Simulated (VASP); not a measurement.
# Li2Pd (P6/mmm) in VASP: notebook

Li2Pd is run at these levels: PBEsol; tasks: relaxation of shape and atoms at fixed volume.

Program: VASP 6.6.1. These are calculated values, not measurements. Logs are shortened: lines on timing, memory, paths and dates and some standing lists are left out, and cuts for length are marked.

## (1) The cell of the first run

The structure is hexagonal, space group P6/mmm (No. 191). Conventional cell: a = 4.158 Å, b = 4.158 Å, c = 2.635 Å, α = 90.00°, β = 90.00°, γ = 120.00°. Li (site symmetry -6m2) has 5 Li at 2.40 to 2.64 Å and 6 Pd at 2.74 Å within 3.2 Å. Pd (site symmetry 6/mmm) has 2 Pd at 2.64 Å and 12 Li at 2.74 Å within 3.5 Å.

## (2) Relaxation of shape and atoms at fixed volume, PBEsol (13.15 Å³/atom)

File INCAR:

```
ALGO = Normal ; EDIFF = 1E-7
EDIFFG = -0.01 ; ENCUT = 600
GGA = PS ; IBRION = 2
ISIF = 4 ; ISMEAR = 0
LASPH = True ; LCHARG = False
LREAL = False ; LWAVE = False
NELM = 100 ; NSW = 50
PREC = Accurate ; SIGMA = 0.1
```

File KPOINTS:

```
k-points
0
Gamma
  12 12 16
```

File POSCAR:

```
Li2Pd
1.0
    4.1581870576      0.0000000000      0.0000000000
   -2.0790935288      3.6010956255      0.0000000000
    0.0000000000      0.0000000000      2.6351198548
Li Pd
2 1
Direct
    0.3333333333      0.6666666667      0.5000000000
    0.6666666667      0.3333333333      0.5000000000
    0.0000000000      0.0000000000      0.0000000000
```

Potentials or basis: VASP PAW PBE potentials, release 64 (Li_sv, Pd).

Started as:

```console
cat potpaw_PBE.64/Li_sv/POTCAR potpaw_PBE.64/Pd/POTCAR > POTCAR
mpirun -np 1 vasp_std > vasp.out
```

OUTCAR:

```text
EDIFF = 1E-7
   EDIFFG = -0.01
   ENCUT = 600
   GGA = PS
   IBRION = 2
   ISIF = 4
   ISMEAR = 0
   LASPH = True
   LREAL = False
   NELM = 100
   NSW = 50
   PREC = Accurate

 ion  position               nearest neighbor table
   1  0.333  0.667  0.500-   2 2.40   2 2.40   2 2.40   3 2.74   3 2.74   3 2.74   3 2.74   3 2.74
                             3 2.74
   2  0.667  0.333  0.500-   1 2.40   1 2.40   1 2.40   3 2.74   3 2.74   3 2.74   3 2.74   3 2.74
                             3 2.74
   3  0.000  0.000  0.000-   1 2.74   2 2.74   1 2.74   2 2.74   1 2.74   1 2.74   2 2.74   2 2.74
                             2 2.74   2 2.74   1 2.74   1 2.74

  LATTYP: Found a hexagonal cell.
 ALAT       =     4.1581870576
 C/A-ratio  =     0.6337184495

  Lattice vectors:

 A1 = (   4.1581870576,   0.0000000000,   0.0000000000)
 A2 = (  -2.0790935288,   3.6010956255,   0.0000000000)
 A3 = (   0.0000000000,   0.0000000000,   2.6351198548)

Analysis of symmetry for initial positions (statically):
=====================================================================
 Subroutine PRICEL returns:
 Original cell was already a primitive cell.

 Routine SETGRP: Setting up the symmetry group for a
 hexagonal supercell.

 Subroutine GETGRP returns: Found 24 space group operations
 (whereof 24 operations were pure point group operations)
 out of a pool of 24 trial point group operations.

The static configuration has the point symmetry D_6h.

Analysis of symmetry for dynamics (positions and initial velocities):
=====================================================================
 Subroutine PRICEL returns:
 Original cell was already a primitive cell.

 Routine SETGRP: Setting up the symmetry group for a
 hexagonal supercell.

 Subroutine GETGRP returns: Found 24 space group operations
 (whereof 24 operations were pure point group operations)
 out of a pool of 24 trial point group operations.

The dynamic configuration has the point symmetry D_6h.

 Subroutine INISYM returns: Found 24 space group operations
 (whereof 24 operations are pure point group operations),
 and found     1 'primitive' translations

----------------------------------------------------------------------------------------

                                     Primitive cell

  volume of cell :      39.4584

  direct lattice vectors                    reciprocal lattice vectors
     4.158187058  0.000000000  0.000000000     0.240489422  0.138846632  0.000000000
[... 110 lines left out ...]
  Fermi-wavevector in a.u.,A,eV,Ry     =   1.211719  2.289816 19.976920  1.468262
  Thomas-Fermi vector in A             =   2.347225
   LORBIT       =      0    0 simple, 1 ext, 2 COOP (PROOUT), +10 PAW based schemes
   GGA     = PS    functional components
   LHFCALC =     F    Hartree Fock is set to
   AEXX    =    0.0000 exact exchange contribution
   IVDW    =     0    specifies the selected vdW correction
   LEPSILON=     F    determine dielectric tensor
   LRPA    =     F    only Hartree local field effects (RPA)
 conjugate gradient relaxation of ions
 non-spin polarized calculation
 Gauss-broadening in eV      SIGMA  =   0.10
  energy-cutoff  :      600.00
  volume of cell :       39.46
 maximum number of plane-waves:      1342
 NGX is ok and might be reduce to    36
   NGX = 17   NGY = 17   NGZ = 11

--------------------------------------- Ionic step        1  -------------------------------------------

 number of electron      16.0000009 magnetization

 Free energy of the ion-electron system (eV)
  ---------------------------------------------------
  ext. energy  EPLUGINS =         0.00000000
  ---------------------------------------------------
  free energy    TOTEN  =       -10.89035250 eV

  energy without entropy =      -10.88810178  energy(sigma->0) =      -10.88922714

------------------------ aborting loop because EDIFF is reached ----------------------------------------

  FORCE on cell =-STRESS in cart. coord.  units (eV):
  Direction    XX          YY          ZZ          XY          YZ          ZX
  --------------------------------------------------------------------------------------
  -------------------------------------------------------------------------------------
  Total        0.3580668      0.3580668      0.5725202      0.0000000      0.0000000      0.0000000
  in kB       14.5390351     14.5390351     23.2467554      0.0000000      0.0000000      0.0000000
  external PRESSURE =      17.4416085 kB  Pullay stress =       0.0000000 kB
[... 61 lines left out ...]
--------------------------------------- Ionic step        3  -------------------------------------------

 number of electron      16.0000008 magnetization

 Free energy of the ion-electron system (eV)
  ---------------------------------------------------
  ext. energy  EPLUGINS =         0.00000000
  ---------------------------------------------------
  free energy    TOTEN  =       -10.89074479 eV

  energy without entropy =      -10.88849359  energy(sigma->0) =      -10.88961919

 E-fermi :   4.9860     XC(G=0): -10.2222

 val. band max:        4.9634884330   @ k =   0.3333  -0.0000   0.0000
 cond. band min:       5.0323286588   @ k =   0.4167   0.0000   0.1875
 fundamental gap:      0.0688402258
 Fermi energy:         4.9860022443

 k-point     1 :       0.0000    0.0000    0.0000
  band No.  band energies     occupation
      1     -40.1512      2.00000
      2     -40.0296      2.00000
      3      -0.4356      2.00000
      4       0.9766      2.00000
      5       1.7970      2.00000
      6       1.7970      2.00000
      7       3.8809      2.00000
      8       3.8809      2.00000
      9       9.1659      0.00000
     10       9.1659      0.00000
     11      10.6791      0.00000
     12      10.6791      0.00000
[... 331 lines left out ...]
 k-point    24 :       0.3333   -0.0000    0.0625
  band No.  band energies     occupation
      1     -40.1236      2.00000
      2     -40.0540      2.00000
      3       0.2188      2.00000
      4       1.3419      2.00000
      5       2.0337      2.00000
      6       2.3807      2.00000
      7       3.6255      2.00000
      8       3.6893      2.00000
      9       5.1535      0.01787
     10       6.5234      0.00000
     11      12.2559      0.00000
     12      15.2448      0.00000

 [... further k-points ...]

------------------------ aborting loop because EDIFF is reached ----------------------------------------

  FORCE on cell =-STRESS in cart. coord.  units (eV):
  Direction    XX          YY          ZZ          XY          YZ          ZX
  --------------------------------------------------------------------------------------
  -------------------------------------------------------------------------------------
  Total        0.3992127      0.3992127      0.3971080      0.0000000      0.0000000      0.0000000
  in kB       16.2097350     16.2097350     16.1242747      0.0000000      0.0000000      0.0000000
  external PRESSURE =      16.1812483 kB  Pullay stress =       0.0000000 kB
[... 18 lines left out ...]
  FREE ENERGIE OF THE ION-ELECTRON SYSTEM (eV)
  ---------------------------------------------------
  free  energy   TOTEN  =       -10.8907447947 eV

  energy  without entropy=      -10.8884935881  energy(sigma->0) =      -10.88961919

 reached required accuracy - stopping structural energy minimisation
```

CONTCAR:

```text
Li2Pd
   1.00000000000000
     4.1504538085008207    0.0000000000000000    0.0000000000000000
    -2.0752269042504103    3.5943984353251537   -0.0000000000000000
     0.0000000000000000    0.0000000000000000    2.6449486704766523
  Li              Pd
     2     1
Direct
     0.3333333332999970    0.6666666667000030    0.5000000000000000
     0.6666666667000030    0.3333333332999970    0.5000000000000000
     0.0000000000000000    1.0000000000000000    0.0000000000000000

  0.00000000E+00  0.00000000E+00  0.00000000E+00
  0.00000000E+00  0.00000000E+00  0.00000000E+00
  0.00000000E+00  0.00000000E+00  0.00000000E+00
```

Run time: 83 s. Hardware: 1 thread of Intel Xeon Platinum 8488C (Sapphire Rapids), shared host; peak memory 0.26 GiB.

Results:

```yaml
Free_energy: -10.8907 eV
Energy_gained_by_relaxing: 0.1 meV/atom
Ionic_steps: 3
Pressure_after_relaxing: 1.6 GPa
Band_gap_on_the_k_mesh: zero (bands 8 and 9 overlap by 2.57 eV)
```

Step by step:
```
step  energy change (eV)  largest force (eV/Å)  pressure (GPa)  volume (Å³)
   1              0.0000                0.0000            1.74        39.46
   2             -0.0003                0.0000            1.66        39.46
   3             -0.0004                0.0000            1.62        39.46
```

Final structure:
```
Li Pd
1.0
     4.15045    0.00000    0.00000
    -2.07523    3.59440    0.00000
     0.00000    0.00000    2.64495
Li Pd
2 1
Cartesian
  0.0000 2.3963 1.3225
  2.0752 1.1981 1.3225
  -2.0752 3.5944 0.0000
```

Caveat: the cutoff is under 1.25 times the usual one of these potentials, so pressure, stress and relaxed cells hold a basis-set (Pulay) error; the PAW data sets were made with another functional, which shifts forces and pressure a little.

## (3) Relaxation of shape and atoms at fixed volume, PBEsol (13.97 Å³/atom)

This run uses another cell than the first one, of 13.97 Å³/atom.

File INCAR:

```
SYSTEM = Li2Pd
  ALGO = Normal
  EDIFF = 1E-7
  EDIFFG = -0.01
  ENCUT = 600
  GGA = PS
  IBRION = 2
  ISIF = 4
  ISMEAR = 0
  LASPH = .True.
  LCHARG = .False.
  LREAL = .False.
  LWAVE = .False.
  NELM = 80
  NSW = 50
  PREC = Accurate
  SIGMA = 0.1
```

File KPOINTS:

```
k-points
0
Gamma
  12 12 16
  0 0 0
```

File POSCAR:

```
Li2Pd
1.0
    4.2422134752      0.0000000000      0.0000000000
   -2.1211067376      3.6738646378      0.0000000000
    0.0000000000      0.0000000000      2.6883689459
Li Pd
2 1
Direct
    0.3333333333      0.6666666667      0.5000000000
    0.6666666667      0.3333333333      0.5000000000
    0.0000000000      0.0000000000      0.0000000000
```

Potentials or basis: VASP PAW PBE potentials, release 64 (Li_sv, Pd).

Started as:

```console
cat potpaw_PBE.64/Li_sv/POTCAR potpaw_PBE.64/Pd/POTCAR > POTCAR
mpirun -np 1 vasp_std > vasp.out
```

It took 81 s on 1 thread of Intel Xeon Platinum 8488C (Sapphire Rapids), shared host; peak memory 0.26 GiB.

It converged, with:

- Free energy: -10.8930 eV
- Energy gained by relaxing: 0.2 meV/atom
- Ionic steps: 3
- Pressure after relaxing: -1.6 GPa
- Band gap on the k mesh: zero (bands 8 and 9 overlap by 2.56 eV)

Step by step:
| step | energy change (eV) | largest force (eV/Å) | pressure (GPa) | volume (Å³) |
| --- | --- | --- | --- | --- |
| 1 | 0.0000 | 0.0000 | -1.75 | 41.90 |
| 2 | -0.0005 | 0.0000 | -1.68 | 41.90 |
| 3 | -0.0006 | 0.0000 | -1.63 | 41.90 |

Final structure:
```xyz
3
Lattice="4.2518 0.0000 0.0000 -2.1259 3.6822 0.0000 0.0000 0.0000 2.6763" Properties=species:S:1:pos:R:3 pbc="T T T"
Li    0.0000    2.4548    1.3381
Li    2.1259    1.2274    1.3381
Pd    0.0000    0.0000    0.0000
```

Levels at points of the mesh, in eV from the Fermi level:
```csv
k point,band 4,band 5,band 6,band 7,band 8,band 9,band 10,band 11,band 12
"(0.00, 0.00, 0.00)",-3.78,-2.98,-2.98,-1.03,-1.03,3.99,3.99,5.41,5.41
"(0.50, 0.00, 0.00)",-3.38,-2.23,-1.89,-1.77,-1.10,-1.04,0.70,6.86,12.16
"(0.00, 0.00, 0.50)",-3.27,-3.14,-2.10,-2.10,0.83,1.86,6.62,6.62,7.23
"(0.50, 0.00, 0.50)",-3.46,-2.52,-1.78,-1.12,0.72,1.41,3.93,6.82,7.09
```

Caveat: the cutoff is under 1.25 times the usual one of these potentials, so pressure, stress and relaxed cells hold a basis-set (Pulay) error; the PAW data sets were made with another functional, which shifts forces and pressure a little.

The gap in the log of VASP goes by the Fermi energy; the results here count the filled bands.